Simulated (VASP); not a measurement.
# IrPt (R-3m) in VASP: further runs, part 2 of 2

VASP 6.6.1. Earlier steps stand in the parts before.

### Step 4. Single point, PBEsol

Contents of INCAR:

```
SYSTEM = IrPt
PREC = Accurate
ENCUT = 520
EDIFF = 1E-7
ISMEAR = 0
SIGMA = 0.15
LREAL = .FALSE.
LASPH = .TRUE.
NELM = 80
ALGO = Fast
ISIF = 2
LWAVE = .FALSE.
LCHARG = .TRUE.
GGA = PS
LELF = .TRUE.
LVHAR = .TRUE.
NBANDS = 16
```

Contents of KPOINTS:

```
regular mesh
0
G
  18 18 18
  0 0 0
```

Contents of POSCAR:

```
IrPt
1.0
    1.4316686190      0.8265742626      4.2563939224
   -1.4316686190      0.8265742626      4.2563939224
    0.0000000000     -1.6531485252      4.2563939224
Ir Pt
1 1
Direct
    0.0000000000      0.0000000000      0.0000000000
    0.5000000000      0.5000000000      0.5000000000
```

Potentials or basis: VASP PAW PBE potentials, release 64 (Ir, Pt).

Run with:

```
cat potpaw_PBE.64/Ir/POTCAR potpaw_PBE.64/Pt/POTCAR > POTCAR
mpirun -np 1 vasp_std > vasp.out
```

OUTCAR:

```text
SYSTEM = IrPt
   PREC = Accurate
   ENCUT = 520
   EDIFF = 1E-7
   ISMEAR = 0
   LREAL = .FALSE.
   LASPH = .TRUE.
   NELM = 80
   ISIF = 2
   GGA = PS

 ion  position               nearest neighbor table
   1  0.000  0.000  0.000-   2 2.69   2 2.69   2 2.69   2 2.69   2 2.69   2 2.69
   2  0.500  0.500  0.500-   1 2.69   1 2.69   1 2.69   1 2.69   1 2.69   1 2.69

  LATTYP: Found a trigonal (rhomboedric) cell.
 ALAT       =     4.5661569475
 COS(alpha) =     0.8033864987

  Lattice vectors:

 A1 = (   1.4316686190,   0.8265742626,   4.2563939224)
 A2 = (  -1.4316686190,   0.8265742626,   4.2563939224)
 A3 = (   0.0000000000,  -1.6531485252,   4.2563939224)

Analysis of symmetry for initial positions (statically):
=====================================================================
 Subroutine PRICEL returns:
 Original cell was already a primitive cell.

 Routine SETGRP: Setting up the symmetry group for a
 trigonal (rhombohedral) supercell.

 Subroutine GETGRP returns: Found 12 space group operations
 (whereof 12 operations were pure point group operations)
 out of a pool of 12 trial point group operations.
[... 164 lines left out ...]

 E-fermi :  10.0994     XC(G=0): -13.6594

 val. band max:       10.0939409216   @ k =   0.4444   0.1111   0.1111
 cond. band min:      10.1011386318   @ k =  -0.3333   0.3333   0.3333
 fundamental gap:      0.0071977102
 Fermi energy:        10.0993937645

 k-point     1 :       0.0000    0.0000    0.0000
  band No.  band energies     occupation
      1      -0.2856      2.00000
      2       2.8644      2.00000
      3       5.8164      2.00000
      4       5.8164      2.00000
      5       6.1462      2.00000
      6       6.1462      2.00000
[... 433 lines left out ...]
      3       5.1344      2.00000
      4       5.2963      2.00000
      5       6.3628      2.00000
      6       6.9119      2.00000
[... 8 lines left out ...]
     15      24.5374      0.00000
     16      25.7300      0.00000

 [... further k-points ...]

------------------------ aborting loop because EDIFF is reached ----------------------------------------

  FORCE on cell =-STRESS in cart. coord.  units (eV):
  Direction    XX          YY          ZZ          XY          YZ          ZX
  --------------------------------------------------------------------------------------
  -------------------------------------------------------------------------------------
  Total       -3.3012882     -3.3012882      1.6058512     -0.0000000      0.0000000      0.0000000
  in kB     -175.0155243   -175.0155244     85.1330988     -0.0000000      0.0000000      0.0000000
  external PRESSURE =     -88.2993166 kB  Pullay stress =       0.0000000 kB

 VOLUME and BASIS-vectors are now :
 -----------------------------------------------------------------------------
  energy-cutoff  :      520.00
  volume of cell :       30.22
      direct lattice vectors                 reciprocal lattice vectors
     1.431668619  0.826574263  4.256393922     0.349242830  0.201635442  0.078313554
    -1.431668619  0.826574263  4.256393922    -0.349242830  0.201635442  0.078313554
     0.000000000 -1.653148525  4.256393922     0.000000000 -0.403270884  0.078313554

 POSITION                                       TOTAL-FORCE (eV/Angst)
 -----------------------------------------------------------------------------------
      0.00000      0.00000      0.00000         0.000000     -0.000000      0.000000
      0.00000      0.00000      6.38459         0.000000      0.000000     -0.000000
 -----------------------------------------------------------------------------------
    total drift:                                0.000000     -0.000000      0.000000

  FREE ENERGIE OF THE ION-ELECTRON SYSTEM (eV)
  ---------------------------------------------------
  free  energy   TOTEN  =       -16.4558761215 eV

  energy  without entropy=      -16.4277800091  energy(sigma->0) =      -16.44182807
```

Run time: 4.3 min. Hardware: 1 thread of Intel Xeon 6975P-C (Granite Rapids), shared host; peak memory 0.48 GiB.

Results:

| Quantity | Value |
| --- | --- |
| Free energy | -16.4559 eV |
| Pressure | -8.8 GPa |
| Band gap on the k mesh | zero (an odd number of electrons rules out a gap without spin polarisation) |

Stress tensor (GPa, compression positive):
```
-17.50   0.00   0.00
  0.00 -17.50   0.00
  0.00   0.00   8.51
```

Levels at points of the mesh, in eV from the Fermi level:
| k point | band 6 | band 7 | band 8 | band 9 | band 10 | band 11 | band 12 | band 13 |
| --- | --- | --- | --- | --- | --- | --- | --- | --- |
| (0.00, 0.00, 0.00) | -3.95 | -2.81 | -1.21 | -1.21 | 0.34 | 0.79 | 0.79 | 7.61 |
| (0.50, 0.00, 0.00) | -3.31 | -2.77 | -1.90 | -0.41 | 0.67 | 2.48 | 3.35 | 7.60 |
| (0.50, 0.50, 0.00) | -0.84 | -0.46 | 0.33 | 0.55 | 0.99 | 1.23 | 1.74 | 5.90 |
| (0.50, 0.50, 0.50) | -3.45 | -2.90 | -2.90 | -2.10 | -2.10 | -1.09 | -1.09 | 14.20 |

Caveat: the cell stands under tension; the PAW data sets were made with another functional, which shifts forces and pressure a little; spin-orbit coupling is left out, which moves the levels of the heavy elements.

### Step 5. Single point, PBEsol

Contents of INCAR:

```
SYSTEM = IrPt
ALGO = Fast
EDIFF = 1E-7
ENCUT = 520
GGA = PS
ISIF = 2
ISMEAR = 0
LASPH = .True.
LCHARG = .False.
LREAL = .False.
LWAVE = .False.
NBANDS = 16
NELM = 100
PREC = Accurate
SIGMA = 0.15
```

Contents of KPOINTS:

```
k-points
0
Gamma
  18 18 18
  0 0 0
```

Contents of POSCAR:

```
IrPt
1.0
    1.3488828089      0.7787778528      4.7948871056
   -1.3488828089      0.7787778528      4.7948871056
    0.0000000000     -1.5575557057      4.7948871056
Ir Pt
1 1
Direct
    0.0000000000      0.0000000000      0.0000000000
    0.5000000000      0.5000000000      0.5000000000
```

Potentials or basis: VASP PAW PBE potentials, release 64 (Ir, Pt).

Run with:

```
cat potpaw_PBE.64/Ir/POTCAR potpaw_PBE.64/Pt/POTCAR > POTCAR
mpirun -np 1 vasp_std > vasp.out
```

OUTCAR:

```text
SYSTEM = IrPt
   EDIFF = 1E-7
   ENCUT = 520
   GGA = PS
   ISIF = 2
   ISMEAR = 0
   LASPH = .True.
   LREAL = .False.
   NELM = 100
   PREC = Accurate

 ion  position               nearest neighbor table
   1  0.000  0.000  0.000-   2 2.86   2 2.86   2 2.86   2 2.86   2 2.86   2 2.86
   2  0.500  0.500  0.500-   1 2.86   1 2.86   1 2.86   1 2.86   1 2.86   1 2.86

  LATTYP: Found a trigonal (rhomboedric) cell.
 ALAT       =     5.0415198236
 COS(alpha) =     0.8568288621

  Lattice vectors:

 A1 = (   1.3488828089,   0.7787778528,   4.7948871056)
 A2 = (  -1.3488828089,   0.7787778528,   4.7948871056)
 A3 = (   0.0000000000,  -1.5575557057,   4.7948871056)

Analysis of symmetry for initial positions (statically):
=====================================================================
 Subroutine PRICEL returns:
 Original cell was already a primitive cell.

 Routine SETGRP: Setting up the symmetry group for a
 trigonal (rhombohedral) supercell.

 Subroutine GETGRP returns: Found 12 space group operations
 (whereof 12 operations were pure point group operations)
 out of a pool of 12 trial point group operations.

The static configuration has the point symmetry D_3d.

Analysis of symmetry for dynamics (positions and initial velocities):
=====================================================================
 Subroutine PRICEL returns:
 Original cell was already a primitive cell.

 Routine SETGRP: Setting up the symmetry group for a
 trigonal (rhombohedral) supercell.

 Subroutine GETGRP returns: Found 12 space group operations
 (whereof 12 operations were pure point group operations)
 out of a pool of 12 trial point group operations.

The dynamic configuration has the point symmetry D_3d.

 Subroutine INISYM returns: Found 12 space group operations
 (whereof 12 operations are pure point group operations),
 and found     1 'primitive' translations

----------------------------------------------------------------------------------------

                                     Primitive cell

  volume of cell :      30.2216

  direct lattice vectors                    reciprocal lattice vectors
     1.348882809  0.778777853  4.794887106     0.370677124  0.214010537  0.069518495
    -1.348882809  0.778777853  4.794887106    -0.370677124  0.214010537  0.069518495
     0.000000000 -1.557555706  4.794887106     0.000000000 -0.428021074  0.069518495

  length of vectors
     5.041519824  5.041519824  5.041519824     0.433629867  0.433629867  0.433629867

  position of ions in fractional coordinates (direct lattice)
     0.000000000  0.000000000  0.000000000
     0.500000000  0.500000000  0.500000000

  ion indices of the primitive-cell ions
   primitive index   ion index
                 1           1
                 2           2

----------------------------------------------------------------------------------------

 KPOINTS: k-points

Automatic generation of k-mesh.
 Grid dimensions read from file:
 generate k-points for:   18   18   18

 Generating k-lattice:

  Cartesian coordinates                     Fractional coordinates (reciprocal lattice)
     0.020593174  0.011889474  0.003862139     0.055555556  0.000000000  0.000000000
    -0.020593174  0.011889474  0.003862139     0.000000000  0.055555556  0.000000000
     0.000000000 -0.023778949  0.003862139     0.000000000  0.000000000  0.055555556

  Length of vectors
     0.024090548  0.024090548  0.024090548

  Shift w.r.t. Gamma in fractional coordinates (k-lattice)
     0.000000000  0.000000000  0.000000000

 Subroutine IBZKPT returns following result:
 ===========================================

 Found    580 irreducible k-points:

 Following reciprocal coordinates:
            Coordinates               Weight
  0.000000  0.000000  0.000000      1.000000
  0.055556 -0.000000 -0.000000      6.000000
  0.111111 -0.000000 -0.000000      6.000000
  0.166667 -0.000000 -0.000000      6.000000
  0.222222 -0.000000 -0.000000      6.000000
  0.277778 -0.000000 -0.000000      6.000000
[... 16 lines left out ...]
 -0.277778  0.055556  0.000000     12.000000
 -0.222222  0.055556  0.000000     12.000000
 [... further k-points ...]
   k-points           NKPTS =    580   k-points in BZ     NKDIM =    580   number of bands    NBANDS=     16
   number of dos      NEDOS =    301   number of ions     NIONS =      2
   total plane-waves  NPLWV =  64000
   dimension x,y,z NGX =    40 NGY =   40 NGZ =   40
   dimension x,y,z NGXF=    80 NGYF=   80 NGZF=   80
   ions per type =               1   1
   NGX,Y,Z   is equivalent  to a cutoff of  13.19, 13.19, 13.19 a.u.
   NGXF,Y,Z  is equivalent  to a cutoff of  26.38, 26.38, 26.38 a.u.
 SYSTEM =  IrPt
   PREC   = accura    normal or accurate (medium, high low for compatibility)
   ISTART =      0    job   : 0-new  1-cont  2-samecut
   ICHARG =      2    charge: 1-file 2-atom 10-const
   ISPIN  =      1    spin polarized calculation?
   LNONCOLLINEAR =      F non collinear calculations
   LSORBIT =      F    spin-orbit coupling
   LASPH  =      T    aspherical Exc in radial PAW
   ENCUT  =  520.0 eV  38.22 Ry    6.18 a.u.   9.37  9.37  9.37*2*pi/ulx,y,z
   NELM   =    100;   NELMIN=  2; NELMDL= -5     # of ELM steps
   EDIFF  = 0.1E-06   stopping-criterion for ELM
   LREAL  =      F    real-space projection
   EDIFFG = 0.1E-05   stopping-criterion for IOM
   NSW    =      0    number of steps for IOM
   IBRION =     -1    ionic relax: 0-MD 1-quasi-New 2-CG
   NFREE  =      0    steps in history (QN), initial steepest desc. (CG)
   ISIF   =      2    stress and relaxation
   ISYM   =      2    0-nonsym 1-usesym 2-fastsym
   POTIM  = 0.5000    time-step for ionic-motion
   TEBEG  =    0.0;   TEEND  =   0.0 temperature during run
   PSTRESS=    0.0 pullay stress
   NELECT =      19.0000    total number of electrons
   NUPDOWN=      -1.0000    fix difference up-down
   EMIN   =  10.00;   EMAX   =-10.00  energy-range for DOS
   EFERMI =   0.00;   METHOD = LEGACY
   ISMEAR =     0;   SIGMA  =   0.15  broadening in eV -4-tet -1-fermi 0-gaus
   EFERMI_NEDOS =   21; number of points for ismear=-14 and -15
   IALGO  =     68    algorithm
   IMIX   =      4    mixing-type and parameters
     AMIX     =   0.40;   BMIX     =  1.00
     AMIX_MAG =   1.60;   BMIX_MAG =  1.00
  volume/ion in A,a.u.               =      15.11       101.97
  Fermi-wavevector in a.u.,A,eV,Ry     =   1.402448  2.650243 26.760774  1.966861
  Thomas-Fermi vector in A             =   2.525209
   LORBIT       =      0    0 simple, 1 ext, 2 COOP (PROOUT), +10 PAW based schemes
   GGA     = PS    functional components
   LHFCALC =     F    Hartree Fock is set to
   AEXX    =    0.0000 exact exchange contribution
   IVDW    =     0    specifies the selected vdW correction
   LEPSILON=     F    determine dielectric tensor
   LRPA    =     F    only Hartree local field effects (RPA)
 non-spin polarized calculation
 RMM-DIIS sequential band-by-band and
 Gauss-broadening in eV      SIGMA  =   0.15
  energy-cutoff  :      520.00
  volume of cell :       30.22
 maximum number of plane-waves:       828
 NGX is ok and might be reduce to    40
   NGX = 19   NGY = 19   NGZ = 19

 number of electron      19.0000001 magnetization

 Free energy of the ion-electron system (eV)
  ---------------------------------------------------
  ext. energy  EPLUGINS =         0.00000000
  ---------------------------------------------------
  free energy    TOTEN  =       -16.43558310 eV

  energy without entropy =      -16.39813072  energy(sigma->0) =      -16.41685691

 E-fermi :  10.1282     XC(G=0): -13.6593

 val. band max:       10.1272023901   @ k =   0.2222   0.1111   0.1111
 cond. band min:      10.1289742785   @ k =  -0.4444   0.3889   0.2222
 fundamental gap:      0.0017718884
 Fermi energy:        10.1282250239

 k-point     1 :       0.0000    0.0000    0.0000
  band No.  band energies     occupation
      1      -0.2921      2.00000
      2       2.3894      2.00000
      3       5.7200      2.00000
      4       6.2074      2.00000
      5       6.2074      2.00000
      6       6.8769      2.00000
[... 8 lines left out ...]
     15      24.8313      0.00000
     16      28.1609      0.00000
[... 419 lines left out ...]
 k-point    24 :      -0.2222    0.0556    0.0000
  band No.  band energies     occupation
      1       1.9292      2.00000
      2       4.0510      2.00000
      3       5.2487      2.00000
      4       5.4421      2.00000
      5       6.1347      2.00000
      6       6.8482      2.00000
[... 8 lines left out ...]
     15      25.2738      0.00000
     16      27.3592      0.00000

 [... further k-points ...]

------------------------ aborting loop because EDIFF is reached ----------------------------------------

  FORCE on cell =-STRESS in cart. coord.  units (eV):
  Direction    XX          YY          ZZ          XY          YZ          ZX
  --------------------------------------------------------------------------------------
  -------------------------------------------------------------------------------------
  Total       -0.0747419     -0.0747419     -4.6969306      0.0000000      0.0000000      0.0000000
  in kB       -3.9623928     -3.9623928   -249.0045456      0.0000000      0.0000000      0.0000000
  external PRESSURE =     -85.6431104 kB  Pullay stress =       0.0000000 kB

 VOLUME and BASIS-vectors are now :
 -----------------------------------------------------------------------------
  energy-cutoff  :      520.00
  volume of cell :       30.22
      direct lattice vectors                 reciprocal lattice vectors
     1.348882809  0.778777853  4.794887106     0.370677124  0.214010537  0.069518495
    -1.348882809  0.778777853  4.794887106    -0.370677124  0.214010537  0.069518495
     0.000000000 -1.557555706  4.794887106     0.000000000 -0.428021074  0.069518495

 POSITION                                       TOTAL-FORCE (eV/Angst)
 -----------------------------------------------------------------------------------
      0.00000      0.00000      0.00000         0.000000     -0.000000     -0.000000
      0.00000     -0.00000      7.19233         0.000000      0.000000      0.000000
 -----------------------------------------------------------------------------------
    total drift:                               -0.000000      0.000000     -0.000000

  FREE ENERGIE OF THE ION-ELECTRON SYSTEM (eV)
  ---------------------------------------------------
  free  energy   TOTEN  =       -16.4355831024 eV

  energy  without entropy=      -16.3981307200  energy(sigma->0) =      -16.41685691
```

OSZICAR:

```text
N       E                     dE             d eps       ncg     rms          rms(c)
DAV:   1     0.120842957526E+03    0.12084E+03   -0.88907E+03 18696   0.112E+03
DAV:   2    -0.144054704798E+02   -0.13525E+03   -0.12429E+03 18984   0.278E+02
DAV:   3    -0.175230551295E+02   -0.31176E+01   -0.30743E+01 24512   0.476E+01
DAV:   4    -0.175546068628E+02   -0.31552E-01   -0.31543E-01 21624   0.438E+00
DAV:   5    -0.175554578440E+02   -0.85098E-03   -0.85097E-03 25560   0.753E-01    0.189E+01
RMM:   6    -0.166663162330E+02    0.88914E+00   -0.13879E+00 18761   0.106E+01    0.966E+00
RMM:   7    -0.171326245444E+02   -0.46631E+00   -0.69956E-01 20219   0.631E+00    0.882E+00
RMM:   8    -0.164422810961E+02    0.69034E+00   -0.31184E-01 18868   0.543E+00    0.172E+00
RMM:   9    -0.164370068524E+02    0.52742E-02   -0.22603E-02 20486   0.124E+00    0.606E-01
RMM:  10    -0.164357343521E+02    0.12725E-02   -0.94423E-03 20877   0.106E+00    0.208E-01
RMM:  11    -0.164355644564E+02    0.16990E-03   -0.11875E-03 21727   0.434E-01    0.688E-02
RMM:  12    -0.164356005657E+02   -0.36109E-04   -0.34177E-04 21848   0.127E-01    0.728E-02
RMM:  13    -0.164355821183E+02    0.18447E-04   -0.88250E-05 20983   0.758E-02    0.124E-02
RMM:  14    -0.164355830259E+02   -0.90764E-06   -0.15332E-05 23681   0.325E-02    0.110E-02
RMM:  15    -0.164355829176E+02    0.10829E-06   -0.33543E-06 21709   0.181E-02    0.723E-03
RMM:  16    -0.164355830863E+02   -0.16869E-06   -0.13676E-06 21936   0.894E-03    0.183E-03
RMM:  17    -0.164355831024E+02   -0.16060E-07   -0.23302E-07 14266   0.339E-03
   1 F= -.16435583E+02 E0= -.16416857E+02  d E =-.374524E-01
```

Run time: 7.9 min. Hardware: 1 thread of Intel Xeon 6975P-C (Granite Rapids), shared host; peak memory 0.52 GiB.

Results:

| Item | Value |
| --- | --- |
| Free energy | -16.4356 eV |
| Pressure | -8.6 GPa |
| Band gap on the k mesh | zero (an odd number of electrons rules out a gap without spin polarisation) |

Stress tensor (GPa, compression positive):
```
 -0.40   0.00   0.00
  0.00  -0.40   0.00
  0.00   0.00 -24.90
```

Caveat: the cell stands under tension; the PAW data sets were made with another functional, which shifts forces and pressure a little; spin-orbit coupling is left out, which moves the levels of the heavy elements.

### Step 6. The runs side by side

```csv
cell,further INCAR settings,gap on the mesh (eV),pressure (GPa)
"a = 4.380 Å, angles 39.2°, 2 atoms",ALGO = Fast; EDIFF = 1e-06; NBANDS = 16,none,-1.9
"a = 5.302 Å, angles 28.6°, 2 atoms",ALGO = Fast; EDIFF = 1e-07; NBANDS = 16,none,0.6
"a = 4.566 Å, angles 36.5°, 2 atoms",ALGO = Fast; EDIFF = 1e-07; NBANDS = 16,none,-8.8
"a = 5.042 Å, angles 31.0°, 2 atoms",ALGO = Fast; EDIFF = 1e-07; NBANDS = 16,none,-8.6
```

Alike in all rows: task single point; level PBEsol; potentials or basis VASP PAW PBE potentials, release 64 (Ir, Pt); no spin polarisation; k mesh 18 × 18 × 18; cutoff (eV) 520; smearing gaussian 0.15 eV.

Caveats: the PAW data sets were made with another functional, which shifts forces and pressure a little; spin-orbit coupling is left out, which moves the levels of the heavy elements; the cell stands under tension (at least some runs).

Total energies depend on the potentials used, so only differences within one code and one set of settings carry meaning.
